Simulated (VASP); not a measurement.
# HfV2 (Fd-3m) in VASP: a series of runs

Runs on HfV2. Level: PBEsol. Tasks: single point.

All numbers are computed with VASP 6.6.1; they aren't measurements. Logs are shortened: lines on timing, memory, paths and dates and some standing lists are left out, and cuts for length are marked.

### 1 The cell of the first run

The structure is cubic, space group Fd-3m (No. 227). The conventional cell has a = 7.071 Å, b = 7.071 Å, c = 7.071 Å, α = 90.00°, β = 90.00°, γ = 90.00°. Within 3.9 Å of Hf (site symmetry -43m) lie 12 V at 2.93 Å and 4 Hf at 3.06 Å. Within 3.3 Å of V (site symmetry -3m) lie 6 V at 2.50 Å and 6 Hf at 2.93 Å.

### 2 Single point, PBEsol (14.73 Å³/atom)

File INCAR:

```
ALGO = Fast
EDIFF = 1E-6
ENCUT = 520
GGA = PS
ISIF = 2
ISMEAR = 0
LASPH = T
LCHARG = T
LELF = T
LREAL = F
LVHAR = T
LWAVE = F
NBANDS = 45
NELM = 60
PREC = Accurate
SIGMA = 0.1
```

File KPOINTS:

```
k-points
0
Gamma
  8 8 8
```

File POSCAR:

```
HfV2
1.0
    0.0000000000      3.5352632317      3.5352632317
    3.5352632317      0.0000000000      3.5352632317
    3.5352632317      3.5352632317      0.0000000000
Hf V
2 4
Direct
    0.5000000000      0.5000000000      0.5000000000
    0.7500000000      0.7500000000      0.7500000000
    0.1250000000      0.1250000000      0.1250000000
    0.6250000000      0.1250000000      0.1250000000
    0.1250000000      0.1250000000      0.6250000000
    0.1250000000      0.6250000000      0.1250000000
```

Potentials or basis: VASP PAW PBE potentials, release 64 (Hf_pv, V_sv).

Launch:

```bash
$ cat potpaw_PBE.64/Hf_pv/POTCAR potpaw_PBE.64/V_sv/POTCAR > POTCAR
$ mpirun -np 1 vasp_std > vasp.out
```

OUTCAR:

```text
EDIFF = 1E-6
   ENCUT = 520
   GGA = PS
   ISIF = 2
   ISMEAR = 0
   LASPH = T
   LREAL = F
   NELM = 60
   PREC = Accurate

 ion  position               nearest neighbor table
   1  0.500  0.500  0.500-   3 2.93   5 2.93   6 2.93   3 2.93   4 2.93   5 2.93   3 2.93   4 2.93
                             6 2.93   4 2.93   5 2.93   6 2.93   2 3.06   2 3.06   2 3.06   2 3.06
   2  0.750  0.750  0.750-   4 2.93   5 2.93   6 2.93   3 2.93   4 2.93   6 2.93   3 2.93   4 2.93
                             5 2.93   3 2.93   5 2.93   6 2.93   1 3.06   1 3.06   1 3.06   1 3.06
   3  0.125  0.125  0.125-   4 2.50   5 2.50   6 2.50   5 2.50   6 2.50   4 2.50   1 2.93   2 2.93
                             1 2.93   2 2.93   1 2.93   2 2.93
   4  0.625  0.125  0.125-   3 2.50   5 2.50   6 2.50   3 2.50   5 2.50   6 2.50   2 2.93   1 2.93
                             1 2.93   2 2.93   2 2.93   1 2.93
   5  0.125  0.125  0.625-   3 2.50   3 2.50   4 2.50   6 2.50   6 2.50   4 2.50   1 2.93   2 2.93
                             1 2.93   2 2.93   1 2.93   2 2.93
   6  0.125  0.625  0.125-   3 2.50   5 2.50   3 2.50   4 2.50   5 2.50   4 2.50   2 2.93   1 2.93
                             2 2.93   2 2.93   1 2.93   1 2.93

  LATTYP: Found a face centered cubic cell.
 ALAT       =     7.0705264634

  Lattice vectors:

 A1 = (   0.0000000000,   3.5352632317,   3.5352632317)
 A2 = (   3.5352632317,   0.0000000000,   3.5352632317)
 A3 = (   3.5352632317,   3.5352632317,   0.0000000000)

Analysis of symmetry for initial positions (statically):
=====================================================================
 Subroutine PRICEL returns:
 Original cell was already a primitive cell.

 Routine SETGRP: Setting up the symmetry group for a
 face centered cubic supercell.

 Subroutine GETGRP returns: Found 48 space group operations
 (whereof 24 operations were pure point group operations)
 out of a pool of 48 trial point group operations.

The static configuration has the point symmetry T_d .
 The point group associated with its full space group is O_h .

Analysis of symmetry for dynamics (positions and initial velocities):
=====================================================================
 Subroutine PRICEL returns:
 Original cell was already a primitive cell.

 Routine SETGRP: Setting up the symmetry group for a
 face centered cubic supercell.

 Subroutine GETGRP returns: Found 48 space group operations
 (whereof 24 operations were pure point group operations)
 out of a pool of 48 trial point group operations.

The dynamic configuration has the point symmetry T_d .
 The point group associated with its full space group is O_h .

 Subroutine INISYM returns: Found 48 space group operations
 (whereof 24 operations are pure point group operations),
 and found     1 'primitive' translations

----------------------------------------------------------------------------------------

                                     Primitive cell

  volume of cell :      88.3680

  direct lattice vectors                    reciprocal lattice vectors
     0.000000000  3.535263232  3.535263232    -0.141432184  0.141432184  0.141432184
     3.535263232  0.000000000  3.535263232     0.141432184 -0.141432184  0.141432184
     3.535263232  3.535263232  0.000000000     0.141432184  0.141432184 -0.141432184

  length of vectors
     4.999617209  4.999617209  4.999617209     0.244967729  0.244967729  0.244967729

  position of ions in fractional coordinates (direct lattice)
     0.500000000  0.500000000  0.500000000
     0.750000000  0.750000000  0.750000000
     0.125000000  0.125000000  0.125000000
     0.625000000  0.125000000  0.125000000
     0.125000000  0.125000000  0.625000000
     0.125000000  0.625000000  0.125000000

  ion indices of the primitive-cell ions
   primitive index   ion index
                 1           1
                 2           2
                 3           3
                 4           4
                 5           5
                 6           6

----------------------------------------------------------------------------------------

 KPOINTS: k-points

Automatic generation of k-mesh.
 Grid dimensions read from file:
 generate k-points for:    8    8    8

 Generating k-lattice:

  Cartesian coordinates                     Fractional coordinates (reciprocal lattice)
    -0.017679023  0.017679023  0.017679023     0.125000000  0.000000000  0.000000000
     0.017679023 -0.017679023  0.017679023     0.000000000  0.125000000  0.000000000
     0.017679023  0.017679023 -0.017679023     0.000000000  0.000000000  0.125000000

  Length of vectors
     0.030620966  0.030620966  0.030620966

  Shift w.r.t. Gamma in fractional coordinates (k-lattice)
     0.000000000  0.000000000  0.000000000

 Subroutine IBZKPT returns following result:
 ===========================================

 Found     29 irreducible k-points:

 Following reciprocal coordinates:
            Coordinates               Weight
  0.000000  0.000000  0.000000      1.000000
  0.125000  0.000000  0.000000      8.000000
  0.250000  0.000000  0.000000      8.000000
  0.375000  0.000000  0.000000      8.000000
  0.500000  0.000000  0.000000      4.000000
  0.125000  0.125000  0.000000      6.000000
[... 16 lines left out ...]
  0.500000  0.250000  0.125000     48.000000
 -0.375000  0.250000  0.125000     24.000000
 [... further k-points ...]
   k-points           NKPTS =     29   k-points in BZ     NKDIM =     29   number of bands    NBANDS=     45
   number of dos      NEDOS =    301   number of ions     NIONS =      6
   total plane-waves  NPLWV =  64000
   dimension x,y,z NGX =    40 NGY =   40 NGZ =   40
   dimension x,y,z NGXF=    80 NGYF=   80 NGZF=   80
   ions per type =               2   4
   NGX,Y,Z   is equivalent  to a cutoff of  13.30, 13.30, 13.30 a.u.
   NGXF,Y,Z  is equivalent  to a cutoff of  26.60, 26.60, 26.60 a.u.
 SYSTEM =  unknown system
   PREC   = accura    normal or accurate (medium, high low for compatibility)
   ISTART =      0    job   : 0-new  1-cont  2-samecut
   ICHARG =      2    charge: 1-file 2-atom 10-const
   ISPIN  =      1    spin polarized calculation?
   LNONCOLLINEAR =      F non collinear calculations
   LSORBIT =      F    spin-orbit coupling
   LASPH  =      T    aspherical Exc in radial PAW
   ENCUT  =  520.0 eV  38.22 Ry    6.18 a.u.   9.30  9.30  9.30*2*pi/ulx,y,z
   NELM   =     60;   NELMIN=  2; NELMDL= -5     # of ELM steps
   EDIFF  = 0.1E-05   stopping-criterion for ELM
   LREAL  =      F    real-space projection
   EDIFFG = 0.1E-04   stopping-criterion for IOM
   NSW    =      0    number of steps for IOM
   IBRION =     -1    ionic relax: 0-MD 1-quasi-New 2-CG
   NFREE  =      0    steps in history (QN), initial steepest desc. (CG)
   ISIF   =      2    stress and relaxation
   ISYM   =      2    0-nonsym 1-usesym 2-fastsym
   POTIM  = 0.5000    time-step for ionic-motion
   TEBEG  =    0.0;   TEEND  =   0.0 temperature during run
   PSTRESS=    0.0 pullay stress
   NELECT =      72.0000    total number of electrons
   NUPDOWN=      -1.0000    fix difference up-down
   EMIN   =  10.00;   EMAX   =-10.00  energy-range for DOS
   EFERMI =   0.00;   METHOD = LEGACY
   ISMEAR =     0;   SIGMA  =   0.10  broadening in eV -4-tet -1-fermi 0-gaus
   EFERMI_NEDOS =   21; number of points for ismear=-14 and -15
   IALGO  =     68    algorithm
   IMIX   =      4    mixing-type and parameters
     AMIX     =   0.40;   BMIX     =  1.00
     AMIX_MAG =   1.60;   BMIX_MAG =  1.00
  volume/ion in A,a.u.               =      14.73        99.39
  Fermi-wavevector in a.u.,A,eV,Ry     =   1.529046  2.889478 31.810175  2.337982
  Thomas-Fermi vector in A             =   2.636721
   LORBIT       =      0    0 simple, 1 ext, 2 COOP (PROOUT), +10 PAW based schemes
   GGA     = PS    functional components
   LHFCALC =     F    Hartree Fock is set to
   AEXX    =    0.0000 exact exchange contribution
   IVDW    =     0    specifies the selected vdW correction
   LEPSILON=     F    determine dielectric tensor
   LRPA    =     F    only Hartree local field effects (RPA)
 non-spin polarized calculation
 RMM-DIIS sequential band-by-band and
 Gauss-broadening in eV      SIGMA  =   0.10
  energy-cutoff  :      520.00
  volume of cell :       88.37
 maximum number of plane-waves:      2421
 NGX is ok and might be reduce to    40
   NGX = 19   NGY = 19   NGZ = 19

 number of electron      71.9999998 magnetization

 Free energy of the ion-electron system (eV)
  ---------------------------------------------------
  ext. energy  EPLUGINS =         0.00000000
  ---------------------------------------------------
  free energy    TOTEN  =       -59.21490488 eV

  energy without entropy =      -59.15989921  energy(sigma->0) =      -59.18740205

 E-fermi :   8.1197     XC(G=0): -12.8779

 val. band max:        8.1164755534   @ k =  -0.3750   0.1250   0.0000
 cond. band min:       8.1212131226   @ k =   0.5000   0.3750   0.0000
 fundamental gap:      0.0047375692
 Fermi energy:         8.1197219343

 k-point     1 :       0.0000    0.0000    0.0000
  band No.  band energies     occupation
      1     -55.0132      2.00000
      2     -54.7491      2.00000
      3     -54.7491      2.00000
      4     -54.7491      2.00000
      5     -29.7606      2.00000
      6     -29.1953      2.00000
[... 37 lines left out ...]
     44      10.5558      0.00000
     45      11.2289      0.00000

 k-point     2 :       0.1250    0.0000    0.0000
  band No.  band energies     occupation
      1     -55.0059      2.00000
      2     -54.7568      2.00000
      3     -54.7491      2.00000
      4     -54.7491      2.00000
      5     -29.7282      2.00000
      6     -29.1853      2.00000
[... 37 lines left out ...]
     44      10.6057      0.00000
     45      10.6678      0.00000

 k-point     3 :       0.2500    0.0000    0.0000
  band No.  band energies     occupation
      1     -54.9862      2.00000
      2     -54.7775      2.00000
      3     -54.7492      2.00000
      4     -54.7492      2.00000
      5     -29.6456      2.00000
      6     -29.1480      2.00000
[... 997 lines left out ...]
     44      10.8950      0.00000
     45      11.0162      0.00000

 k-point    24 :      -0.3750    0.2500    0.1250
  band No.  band energies     occupation
      1     -54.9293      2.00000
      2     -54.8360      2.00000
      3     -54.7495      2.00000
      4     -54.7494      2.00000
      5     -29.4335      2.00000
      6     -29.1168      2.00000
[... 37 lines left out ...]
     44      10.9456      0.00000
     45      11.1175      0.00000

 [... further k-points ...]

------------------------ aborting loop because EDIFF is reached ----------------------------------------

  FORCE on cell =-STRESS in cart. coord.  units (eV):
  Direction    XX          YY          ZZ          XY          YZ          ZX
  --------------------------------------------------------------------------------------
  -------------------------------------------------------------------------------------
  Total        5.9621393      5.9621393      5.9621393     -0.0000000     -0.0000000      0.0000000
  in kB      108.0979444    108.0979444    108.0979444     -0.0000000     -0.0000000      0.0000000
  external PRESSURE =     108.0979444 kB  Pullay stress =       0.0000000 kB

 VOLUME and BASIS-vectors are now :
 -----------------------------------------------------------------------------
  energy-cutoff  :      520.00
  volume of cell :       88.37
      direct lattice vectors                 reciprocal lattice vectors
     0.000000000  3.535263232  3.535263232    -0.141432184  0.141432184  0.141432184
     3.535263232  0.000000000  3.535263232     0.141432184 -0.141432184  0.141432184
     3.535263232  3.535263232  0.000000000     0.141432184  0.141432184 -0.141432184

 POSITION                                       TOTAL-FORCE (eV/Angst)
 -----------------------------------------------------------------------------------
      3.53526      3.53526      3.53526        -0.000000     -0.000000      0.000000
      5.30289      5.30289      5.30289        -0.000000     -0.000000     -0.000000
      0.88382      0.88382      0.88382         0.000000      0.000000      0.000000
      0.88382      2.65145      2.65145         0.000000      0.000000      0.000000
      2.65145      2.65145      0.88382         0.000000      0.000000      0.000000
      2.65145      0.88382      2.65145         0.000000      0.000000      0.000000
 -----------------------------------------------------------------------------------
    total drift:                                0.000000      0.000000      0.000000

  FREE ENERGIE OF THE ION-ELECTRON SYSTEM (eV)
  ---------------------------------------------------
  free  energy   TOTEN  =       -59.2149048808 eV

  energy  without entropy=      -59.1598992127  energy(sigma->0) =      -59.18740205
```

It took 3.4 min on 1 thread of Intel Xeon Platinum 8259CL at 2.50GHz (Skylake/Cascade Lake), shared host; peak memory 0.29 GiB.

Results:

```
Free energy            : -59.2149 eV
Pressure               : 10.8 GPa
Band gap on the k mesh : zero (bands 36 and 37 overlap by 0.91 eV)
```

Caveat: the cell is squeezed below the rest volume of this level; the PAW data sets were made with another functional, which shifts forces and pressure a little; spin-orbit coupling is left out, which moves the levels of the heavy elements.

### 3 Single point, PBEsol (15.20 Å³/atom)

This run uses another cell than the first one, of 15.20 Å³/atom.

File INCAR:

```
ALGO = Fast ; EDIFF = 1E-7
ENCUT = 520 ; GGA = PS
ISIF = 2 ; ISMEAR = 0
LASPH = T ; LCHARG = F
LREAL = F ; LWAVE = F
NBANDS = 45 ; NELM = 60
PREC = Accurate ; SIGMA = 0.1
```

KPOINTS is that of step 2.

POSCAR: that of step 2 with these lines changed.

```diff
@@ -2,5 +2,5 @@
 1.0
-    0.0000000000      3.5352632317      3.5352632317
-    3.5352632317      0.0000000000      3.5352632317
-    3.5352632317      3.5352632317      0.0000000000
+    0.0000000000      3.5724792637      3.5724792637
+    3.5724792637      0.0000000000      3.5724792637
+    3.5724792637      3.5724792637      0.0000000000
 Hf V
```

Potentials or basis: VASP PAW PBE potentials, release 64 (Hf_pv, V_sv).

Launch:

```bash
$ cat potpaw_PBE.64/Hf_pv/POTCAR potpaw_PBE.64/V_sv/POTCAR > POTCAR
$ mpirun -np 1 vasp_std > vasp.out
```

It took 4.6 min on 1 thread of Intel Xeon Platinum 8259CL at 2.50GHz (Skylake/Cascade Lake), shared host; peak memory 0.3 GiB.

Results (log left out):

- Free energy: -59.3532 eV
- Pressure: 4.9 GPa
- Band gap on the k mesh: zero (bands 36 and 37 overlap by 0.83 eV)

Levels at points of the mesh, in eV from the Fermi level:
```tsv
k point	band 33	band 34	band 35	band 36	band 37	band 38	band 39	band 40
(0.00, 0.00, 0.00)	-0.39	-0.39	0.55	0.55	0.55	1.74	1.74	1.74
(0.50, 0.00, 0.00)	-0.35	-0.34	-0.34	0.07	0.07	0.08	2.15	2.15
(0.50, 0.50, 0.00)	-0.43	-0.43	-0.38	-0.38	-0.08	-0.08	0.63	0.63
```

Caveat: the cell is squeezed below the rest volume of this level; the PAW data sets were made with another functional, which shifts forces and pressure a little; spin-orbit coupling is left out, which moves the levels of the heavy elements.

### 4 Single point, PBEsol

This run uses another cell than the first one, of 15.67 Å³/atom.

File INCAR:

```
ALGO     = Fast           # electronic algorithm
EDIFF    = 1E-7           # SCF threshold, eV
ENCUT    = 520            # plane-wave cutoff, eV
GGA      = PS             # functional
ISIF     = 2              # what is computed and relaxed
ISMEAR   = 0              # smearing method
LASPH    = T              # aspherical terms in the spheres
LCHARG   = F              # write CHGCAR
LREAL    = F              # projectors in reciprocal space
LWAVE    = F              # write WAVECAR
NBANDS   = 45             # bands
NELM     = 100            # most SCF steps
PREC     = Accurate       # precision mode
SIGMA    = 0.1            # smearing width, eV
```

KPOINTS is that of step 3.

POSCAR: that of step 3 with these lines changed.

```diff
@@ -2,5 +2,5 @@
 1.0
-    0.0000000000      3.5724792637      3.5724792637
-    3.5724792637      0.0000000000      3.5724792637
-    3.5724792637      3.5724792637      0.0000000000
+    0.0000000000      3.6089356517      3.6089356517
+    3.6089356517      0.0000000000      3.6089356517
+    3.6089356517      3.6089356517      0.0000000000
 Hf V
```

Launch:

```bash
$ cat potpaw_PBE.64/Hf_pv/POTCAR potpaw_PBE.64/V_sv/POTCAR > POTCAR
$ mpirun -np 1 vasp_std > vasp.out
```

It took 4.2 min on 1 thread of Intel Xeon Platinum 8259CL at 2.50GHz (Skylake/Cascade Lake), shared host; peak memory 0.3 GiB.

Results (log left out):

| Item | Value |
| --- | --- |
| Free energy | -59.3954 eV |
| Pressure | -0.1 GPa |
| Band gap on the k mesh | zero (bands 36 and 37 overlap by 0.75 eV) |

Levels at points of the mesh, in eV from the Fermi level:
```csv
k point,band 34,band 35,band 36,band 37,band 38,band 39
"(0.00, 0.00, 0.00)",-0.35,0.51,0.51,0.51,1.71,1.71
"(0.50, 0.00, 0.00)",-0.30,-0.30,0.05,0.06,0.06,2.10
"(0.50, 0.50, 0.00)",-0.39,-0.38,-0.38,-0.06,-0.06,0.63
```

Caveat: the PAW data sets were made with another functional, which shifts forces and pressure a little; spin-orbit coupling is left out, which moves the levels of the heavy elements.

### 5 Single point, PBEsol

This run uses another cell than the first one, of 15.67 Å³/atom.

File INCAR:

```
SYSTEM = HfV2
PREC = Accurate ; ENCUT = 520
EDIFF = 1E-6 ; ISMEAR = 0
SIGMA = 0.1 ; LREAL = .False.
LASPH = .True. ; NELM = 80
ALGO = Fast ; ISIF = 2
LWAVE = .False. ; LCHARG = .True.
GGA = PS ; LELF = .True.
LVHAR = .True. ; NBANDS = 45
```

File KPOINTS:

```
Automatic mesh
0
Gamma
  8 8 8
  0 0 0
```

POSCAR is that of step 4.

Launch:

```bash
$ cat potpaw_PBE.64/Hf_pv/POTCAR potpaw_PBE.64/V_sv/POTCAR > POTCAR
$ mpirun -np 1 vasp_std > vasp.out
```

It took 3.9 min on 1 thread of Intel Xeon Platinum 8259CL at 2.50GHz (Skylake/Cascade Lake), shared host; peak memory 0.29 GiB.

Results (log left out):

```
Free energy            : -59.3954 eV
Pressure               : -0.3 GPa
Band gap on the k mesh : zero (bands 36 and 37 overlap by 0.75 eV)
```

Levels at points of the mesh, in eV from the Fermi level:
```
           k point  band 33  band 34  band 35  band 36  band 37  band 38  band 39  band 40
(0.00, 0.00, 0.00)    -0.35    -0.35     0.51     0.51     0.51     1.71     1.71     1.71
(0.50, 0.00, 0.00)    -0.31    -0.30    -0.30     0.05     0.06     0.06     2.10     2.10
(0.50, 0.50, 0.00)    -0.39    -0.39    -0.38    -0.38    -0.06    -0.06     0.63     0.63
```

Caveat: the PAW data sets were made with another functional, which shifts forces and pressure a little; spin-orbit coupling is left out, which moves the levels of the heavy elements.

(Continued in part 2 of 2.)
